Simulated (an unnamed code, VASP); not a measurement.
## BeTe: VASP beside the unnamed code

Aim: how closely do two programs agree when they are given the same cell, functional and k mesh? The cell comes out of the VASP series on this material, whose earlier steps may have relaxed, scaled or displaced it; both programs get it as it stands.

Program: the unnamed code. Level of theory: plane waves, with VASP 6.6.1 beside it; relaxation of cell and atoms at LDA and band structure at PBE0. Results are calculated unless marked as measured.

### 1. The structure

It takes space group F-43m (No. 216, cubic). The conventional cell has a = 5.563 Å, b = 5.563 Å, c = 5.563 Å, α = 90.00°, β = 90.00°, γ = 90.00°. Nearest to Te lie 4 Be at 2.41 Å. Nearest to Be lie 4 Te at 2.41 Å. Farther neighbours and most contacts between anions are not listed.

Coordinates:

```cif
data_structure
_symmetry_space_group_name_H-M 'P 1'
_symmetry_Int_Tables_number 1
_cell_length_a 3.9338
_cell_length_b 3.9338
_cell_length_c 3.9338
_cell_angle_alpha 60.000
_cell_angle_beta 60.000
_cell_angle_gamma 60.000
_cell_volume 43.05
loop_
_atom_site_label
_atom_site_type_symbol
_atom_site_fract_x
_atom_site_fract_y
_atom_site_fract_z
_atom_site_occupancy
Te1 Te 0.25000 0.25000 0.25000 1
Be2 Be 0.00000 0.00000 0.00000 1
```

### 2. The unnamed code: relaxation of cell and atoms, LDA

The unnamed code runs on its default PAW (the set named soft_2) files.

The relaxed volume is the usual yardstick between codes: its relative difference is about their pressure difference at one cell divided by the bulk modulus.

Contents of input.yaml:

```yaml
crystal:
  lattice:
    - [0.0, 2.7816290079, 2.7816290079]
    - [2.7816290079, 0.0, 2.7816290079]
    - [2.7816290079, 2.7816290079, 0.0]
  atoms:
    - { symbol: Te, position: [0.25, 0.25, 0.25] }
    - { symbol: Be, position: [0.0, 0.0, 0.0] }
hamiltonian:
  xc: lda
  pseudopotentials: { kind: paw }
kpoints:
  mp_grid: { grid: [6, 6, 6] }
scf:
  occupations: { method: gaussian, width: 0.03 }
relax:
  f_tol: 0.01
  max_steps: 60
  cell: { stress_tol: 0.05 }
output:
  forces: true
  stress: true
```

The run is started by

```console
$ dft run input.yaml --threads 4 --pin off --max-ram 9216MiB --backend cpu --events-out ev --progress --plain --runs-dir out
```

Numbers of over 12 decimals in the logs are rounded to 6 here.

Log:

```text
Engine: dft, aarch64-unknown-linux-gnu
Pseudopotentials: kind: paw
Pseudopotential: Te, paw, valence charge 16, recommended cutoff 420 eV (normal), Te.paw
Pseudopotential: Be, paw, valence charge 2, recommended cutoff 420 eV (normal), Be.paw
Functional definition: SPW92
  exchange = slater_x
  correlation = pw_c
Crystal: 2 atoms, lattice volume = 43.045 Å³
Basis set: ecut = 420 eV, 869 PW (Γ)
Bands: 13, of which v1, the nominal top of the filled ones, is band 9 counted from 1 (8 counted from 0)
Symmetry: 24 space group operations
Space group: F-43m (ITA 216), of the structure as read, at distance tolerance 3.5e-5 Å
k-points: 16 of 216 (time reversal used)
Non-local potential: Te, projectors of the file, l = 0: 2, l = 1: 2, l = 2: 2, l = 3: 2
Non-local potential: Be, projectors of the file, l = 0: 2, l = 1: 2, l = 2: 1
PAW form: soft (Blöchl's): semilocal exchange-correlation on the pseudo side does not see the compensation charge
PAW frozen core: Te, regenerated for the run's functional, and the local potential with it (the file was generated under x = pbe(κ = 0.804, μ = 0.219515), c = pbe(β = 0.066725))
PAW frozen core: Be, regenerated for the run's functional, and the local potential with it (the file was generated under x = pbe(κ = 0.804, μ = 0.219515), c = pbe(β = 0.066725))
PAW one-centre angular grid: Te, 590 points (default); XC on 64 Gauss nodes
PAW one-centre angular grid: Be, 110 points (default); XC on 64 Gauss nodes
Initial density: superposition of atomic densities (neutral atoms: chi_scale 0, normalization atom), corrected by the library's trained network
Initial wavefunctions: pseudopotential atomic-orbital guess
Functional: x = slater, c = lda
SCF iter   1: F=—  HF=-6916.148059 eV  |F-HF|=—  |Δ(HF+E_count)|=         —  Δρ=4.88e-3  dr2=8.23e-3  ethr=1.77e-3  ⟨swp⟩=6.6  Hψ=1332  notcnv=0
preconditioner: auto → none  [insulator: Δε(μ)=1.832 eV  Ē_g=10.481 eV  σ=0.030 eV  W_gap=1.00  n_scr=14 (ndim 8)  ℏωp=16.0 eV  f_vac=0.009  D(μ)=0.00/eV (n_scr^D=0)  ε∞_Penn≈3.3]
SCF iter   2: F=—  HF=-6916.145300 eV  |F-HF|=—  |Δ(HF+E_count)|=   2.76e-3  Δρ=1.97e-3  dr2=6.64e-4  ethr=4.57e-5  ⟨swp⟩=2.3  Hψ=420  notcnv=0
SCF iter   3: F=—  HF=-6916.144965 eV  |F-HF|=—  |Δ(HF+E_count)|=   3.35e-4  Δρ=7.65e-4  dr2=1.10e-4  ethr=3.69e-6  ⟨swp⟩=2.1  Hψ=352  notcnv=0
SCF iter   4: F=—  HF=-6916.144951 eV  |F-HF|=—  |Δ(HF+E_count)|=   1.38e-5  Δρ=1.23e-4  dr2=4.02e-6  ethr=6.08e-7  ⟨swp⟩=1.9  Hψ=273  notcnv=0
SCF iter   5: F=—  HF=-6916.144951 eV  |F-HF|=—  |Δ(HF+E_count)|=   4.95e-8  Δρ=1.36e-5  dr2=8.68e-8  ethr=2.23e-8  ⟨swp⟩=2.2  Hψ=353  notcnv=0
SCF iter   6: F=-6916.144951 eV  HF=-6916.144951 eV  |F-HF|=3.73e-11  |Δ(HF+E_count)|=   1.68e-8  Δρ=1.02e-6  dr2=2.89e-10  ethr=4.82e-10  ⟨swp⟩=2.9  Hψ=722  notcnv=0
SCF 1 converged in 6 iterations: F = -6916.144951 eV  dr2 = 2.89e-10
  greatest PAW one-centre occupation: 0.999 electrons in one spin orbital (limit 2), on the Te atom at site 0 (counted from 0), in its partial waves of l = 2
relax step   1: F+E_penalty+E_count = -6916.14495124 eV  Δ(F+E_penalty+E_count) = +0.000e0 eV  max|allowed force component| = 1.538e-16 eV/Å  Δτ_max = 0.0000 Å  P = -0.254 GPa  Ω = 43.045 Å³  (6 SCF iters, dr2 threshold 1.00e-7 eV, accepted)
[...]
relax step   2: F+E_penalty+E_count = -6916.14511732 eV  Δ(F+E_penalty+E_count) = -1.661e-4 eV  max|allowed force component| = 4.019e-17 eV/Å  Δτ_max = 0.0000 Å  P = +0.086 GPa  Ω = 42.815 Å³  energy of the carried Pulay correction = +4.398e-5 eV  (4 SCF iters, dr2 threshold 1.62e-7 eV, accepted)
[...]
relax step   3: F+E_penalty+E_count = -6916.14512171 eV  Δ(F+E_penalty+E_count) = -4.387e-6 eV  max|allowed force component| = 3.180e-17 eV/Å  Δτ_max = 0.0000 Å  P = -0.001 GPa  Ω = 42.873 Å³  energy of the carried Pulay correction = +3.286e-5 eV  (4 SCF iters, dr2 threshold 1.86e-8 eV, accepted)
[...]
relax step   4: F+E_penalty+E_count = -6916.14508263 eV  Δ(F+E_penalty+E_count) = +3.908e-5 eV  max|allowed force component| = 4.857e-17 eV/Å  Δτ_max = 0.0000 Å  P = -0.001 GPa  Ω = 42.873 Å³  stress off target by 8.36e-4 GPa  SCF on the basis re-selected at this cell (its energy is not comparable with the rows above)  (4 SCF iters)
basis re-selected at this cell: Δ(F+E_penalty+E_count) = +3.908e-5 eV, ΔP = -0.000 GPa vs the last step (what re-selecting the basis moved, of the pressure what is left beyond the Pulay correction that the steps carried, after the strain that the cell walked since its last selection, with what the two solves' SCF thresholds leave and, on support functions, any second-order correction that the steps lacked; it is no m [...]
SCF converged after 4 iterations
Free energy (F): -6916.145083 eV
Harris-Foulkes:  -6916.145083 eV  (|F-HF|=2.73e-12)
Internal energy: -6916.145083 eV  (E = F + TS)
E sigma→0 (E₀):  -6916.145083 eV
Fermi energy:    8.600408 eV
--- Per-component energies (eV) ---
  E_band       = -263.753312
  E_kinetic    = 202.288015
  E_local      = -1342.761923  (includes V_loc(G=0)·N_el)
  E_nonlocal   = -299.280129
  E_hartree    = 843.676367
  E_xc         = -143.366941
  E_vxc        = -125.674114  (∫ρ·V_xc dr)
  E_paw        = -4566.095499  (= ΣΔE_a)
  E_vpaw       = -385.677631  (= ΣTr[D̂ρ^β])
  E_aug_tail   = -0.000187  (compensation charges beyond the density's cutoff)
  E_ewald      = -1611.313734
  E_core_change = 0.708948  (= ΣΔE_core)
  E_smearing   = -0.000000  (= −TS)
  E_closure    = -0.000000  (closes the sum)
  Σ components = -6916.145083   (vs F -6916.145083, Δ=0.00e0)
--- Forces (eV/Å), atoms counted from 1 ---
  atom   1  Te     0.00000000    -0.00000000    -0.00000000
  atom   2  Be     0.00000000    -0.00000000    -0.00000000
  max |Σ_I F_I| component: 1.34e-16 eV/Å
--- Stress (GPa, compression-positive) ---
       -0.000836      -0.000000      -0.000000
       -0.000000      -0.000836       0.000000
       -0.000000       0.000000      -0.000836
  P = ⅓ Tr σ = -0.0008 GPa (-0.008 kbar)
--- Relaxed structure (3 steps of the walk, 3 accepted, 1 SCFs on fresh bases) ---
  F+E_penalty+E_count = -6916.14508263 eV   max|allowed force component| = 4.857e-17 eV/Å   (the final SCF, on the basis selected at the relaxed cell)
  cell:  # Å, volume = 42.8731 Å³
    - [0, 2.777911, 2.777911]
    - [2.777911, 0, 2.777911]
    - [2.777911, 2.777911, 0]
  atoms:
    - { symbol: Te, position: [0.25, 0.25, 0.25] }
    - { symbol: Be, position: [0, 0, 0] }
```

Run time: 1.1 s. Hardware: 4 threads of Arm Neoverse V2, shared host; peak memory 0.3 GiB.

### 3. VASP: relaxation of cell and atoms, LDA

The same cell, functional (in two slightly different forms), mesh and smearing now go to VASP, with its own data sets and cutoff.

Lines of VASP's logs that name or quote its potential files are left out.

Contents of INCAR:

```
SYSTEM = BeTe
PREC = Accurate
ENCUT = 450
EDIFF = 1E-06
NELM = 100
ISMEAR = 0
SIGMA = 0.03
LREAL = .FALSE.
ALGO = Normal
GGA = CA
NBANDS = 10
LORBIT = 11
LWAVE = .FALSE.
LCHARG = .FALSE.
KPAR = 4
IBRION = 2
NSW = 50
ISIF = 3
EDIFFG = -0.01
```

Contents of POSCAR:

```
BeTe
1.0
    0.0000000000      2.7816290079      2.7816290079
    2.7816290079      0.0000000000      2.7816290079
    2.7816290079      2.7816290079      0.0000000000
Te Be
1 1
Direct
    0.2500000000      0.2500000000      0.2500000000
    0.0000000000      0.0000000000      0.0000000000
```

Contents of KPOINTS:

```
Automatic mesh
0
Gamma
6 6 6
0 0 0
```

Potentials, in the order of the species: Te and Be (LDA family, release 64).

The run is started by

```console
$ mpirun -np 4 vasp_std
```

Log:

```text
[banner, memory and clock lines left out]
running    4 mpi-ranks, on    1 nodes
 distrk:  each k-point on    1 cores,    4 groups
 distr:  one band on    1 cores,    1 groups

 POSCAR found type information on POSCAR TeBe
 POSCAR found :  2 types and       2 ions
 LDA part: xc-table for (Slater(with rela. corr.)+CA(PZ))
 , standard interpolation
 POSCAR, INCAR and KPOINTS ok, starting setup
 FFT: planning ... GRIDC
 FFT: planning ... GRID_SOFT
 FFT: planning ... GRID
 WAVECAR not read
 entering main loop
       N       E                     dE             d eps       ncg     rms          rms(c)
DAV:   1     0.146812835035E+02    0.14681E+02   -0.30349E+03   320   0.576E+02
DAV:   2    -0.817367540579E+01   -0.22855E+02   -0.22491E+02   448   0.868E+01
DAV:   3    -0.892536935847E+01   -0.75169E+00   -0.75096E+00   384   0.175E+01
DAV:   4    -0.893345663460E+01   -0.80873E-02   -0.80868E-02   394   0.214E+00
DAV:   5    -0.893358511327E+01   -0.12848E-03   -0.12848E-03   390   0.234E-01    0.444E+00
DAV:   6    -0.877387427926E+01    0.15971E+00   -0.17967E-01   352   0.166E+00    0.259E+00
DAV:   7    -0.872083517092E+01    0.53039E-01   -0.13806E-01   372   0.164E+00    0.470E-01
DAV:   8    -0.872007075431E+01    0.76442E-03   -0.63328E-03   362   0.459E-01    0.114E-01
DAV:   9    -0.872012646975E+01   -0.55715E-04   -0.20086E-04   378   0.969E-02    0.373E-02
DAV:  10    -0.872012981701E+01   -0.33473E-05   -0.23800E-05   360   0.236E-02    0.144E-02
DAV:  11    -0.872012974845E+01    0.68568E-07   -0.74595E-07   270   0.563E-03
   1 F= -.87201297E+01 E0= -.87201297E+01  d E =-.872013E+01
 curvature:   0.00 expect dE= 0.000E+00 dE for cont linesearch  0.000E+00
 trial: gam= 0.00000 g(F)=  0.412E-47 g(S)=  0.120E-05 ort = 0.000E+00 (trialstep = 0.100E+01)
 search vector abs. value=  0.120E-05
 reached required accuracy - stopping structural energy minimisation
```

From OUTCAR (step 3):

```text
ion  position               nearest neighbor table
   1  0.250  0.250  0.250-   2 2.41   2 2.41   2 2.41   2 2.41
   2  0.000  0.000  0.000-   1 2.41   1 2.41   1 2.41   1 2.41

  LATTYP: Found a face centered cubic cell.
 ALAT       =     5.5632580158

 Subroutine GETGRP returns: Found 24 space group operations
 (whereof 24 operations were pure point group operations)

The static configuration has the point symmetry T_d .

 Found     16 irreducible k-points:

   k-points           NKPTS =     16   k-points in BZ     NKDIM =     16   number of bands    NBANDS=     10

   dimension x,y,z NGX =    28 NGY =   28 NGZ =   28
   dimension x,y,z NGXF=    56 NGYF=   56 NGZF=   56

   ENCUT  =  450.0 eV  33.07 Ry    5.75 a.u.   6.80  6.80  6.80*2*pi/ulx,y,z

   NELECT =       8.0000    total number of electrons

 k-points in reciprocal lattice and weights: Automatic mesh
   0.00000000  0.00000000  0.00000000       0.005
   0.16666667  0.00000000  0.00000000       0.037
   0.33333333  0.00000000  0.00000000       0.037
   0.50000000  0.00000000  0.00000000       0.019
   0.16666667  0.16666667  0.00000000       0.028
   0.33333333  0.16666667  0.00000000       0.111
   0.50000000  0.16666667  0.00000000       0.111
  -0.33333333  0.16666667  0.00000000       0.111
  -0.16666667  0.16666667  0.00000000       0.056
[...]
-0.33333333  0.33333333  0.16666667       0.111
  -0.33333333  0.50000000  0.16666667       0.056

 average (electrostatic) potential at core
       1 -89.2669       2 -31.7139

 E-fermi :   5.5433

 k-point     1 :       0.0000    0.0000    0.0000
  band No.  band energies     occupation
      1      -7.1989      2.00000
      2       5.3662      2.00000
      3       5.3662      2.00000
      4       5.3662      2.00000
      5       8.9182      0.00000
      6       8.9182      0.00000
      7       8.9182      0.00000
      8       9.3610      0.00000
      9      13.5984      0.00000
    ...

 k-point     2 :       0.1667    0.0000    0.0000
  band No.  band energies     occupation
      1      -6.9275      2.00000
      2       3.2951      2.00000
      3       4.9625      2.00000
      4       4.9625      2.00000
      5       8.8547      0.00000
      6       9.4843      0.00000
      7       9.4843      0.00000
      8      11.2984      0.00000
      9      14.1875      0.00000
    ...

 k-point     3 :       0.3333    0.0000    0.0000
  band No.  band energies     occupation
      1      -6.2437      2.00000
      2       0.7335      2.00000
      3       4.3945      2.00000
      4       4.3945      2.00000
      5       8.6131      0.00000
      6       9.9423      0.00000
      7       9.9423      0.00000
      8      13.0458      0.00000
      9      14.7533      0.00000
    ...

  Total        0.0040760      0.0040760      0.0040760      0.0000000      0.0000000      0.0000000
  in kB        0.1517093      0.1517093      0.1517093      0.0000000      0.0000000      0.0000000
  external PRESSURE =       0.1517093 kB  Pullay stress =       0.0000000 kB

  energy-cutoff  :      450.00
  volume of cell :       43.05
      direct lattice vectors                 reciprocal lattice vectors
     0.000000000  2.781629008  2.781629008    -0.179750786  0.179750786  0.179750786
     2.781629008  0.000000000  2.781629008     0.179750786 -0.179750786  0.179750786
     2.781629008  2.781629008  0.000000000     0.179750786  0.179750786 -0.179750786

 POSITION                                       TOTAL-FORCE (eV/Angst)
 -----------------------------------------------------------------------------------
      1.39081      1.39081      1.39081        -0.000000      0.000000     -0.000000
      0.00000      0.00000      0.00000         0.000000     -0.000000      0.000000
 -----------------------------------------------------------------------------------
    total drift:                                0.000000      0.000000      0.000000

  FREE ENERGIE OF THE ION-ELECTRON SYSTEM (eV)
  ---------------------------------------------------
  free  energy   TOTEN  =        -8.7201297484 eV

  energy  without entropy=       -8.7201297484  energy(sigma->0) =       -8.72012975

 reached required accuracy - stopping structural energy minimisation

 total charge
# of ion       s       p       d       tot
------------------------------------------
    1        1.336   2.168   0.037   3.541
    2        0.375   0.603   0.000   0.978
--------------------------------------------------
tot          1.711   2.771   0.037   4.519

[... 3 further parts left out ...]
```

### 4. Differences

Known differences besides the PAW data sets themselves: the two LDA forms differ slightly; both relaxations stop at a tolerance, which leaves soft axes loose, and VASP keeps its plane-wave basis; the data sets hold 18 valence electrons in the unnamed code (default PAW (the set named soft_2) files) and 8 in VASP; the cutoff is 420 eV in the unnamed code and 450 eV in VASP; the unnamed code makes its cores anew for this functional, VASP keeps those of its LDA data sets; the unnamed code adds a Pulay correction to the stress that steers its cell, VASP none. Total energies have different zeros and are not compared.

Compared:

```tsv
quantity	unnamed code	VASP	difference
volume (Å³)	42.87	43.05	-0.40 %
edge a after relaxation, in the typed setting (Å)	3.929	3.934	-0.13 %
```

The walks stopped with 0.00 GPa left in the unnamed code and 0.02 GPa in VASP; each walk ends within a tolerance, so the volume difference is uncertain by about these residues over the bulk modulus, most in soft cells.

[end of part 1 of 2]

[Lines on the potential files, build, host, timing and source positions are cut from VASP's logs without a mark.]

[Logs are printed without paths, hosts, clocks, repeated set-up lines and the standing remarks that a program may print on its own settings, such as how far it seeks lower states.]

[Hosts, paths, dates, database ids (printed as entryN), source tags and the programs' standing remarks are cut or masked in the printed files.]
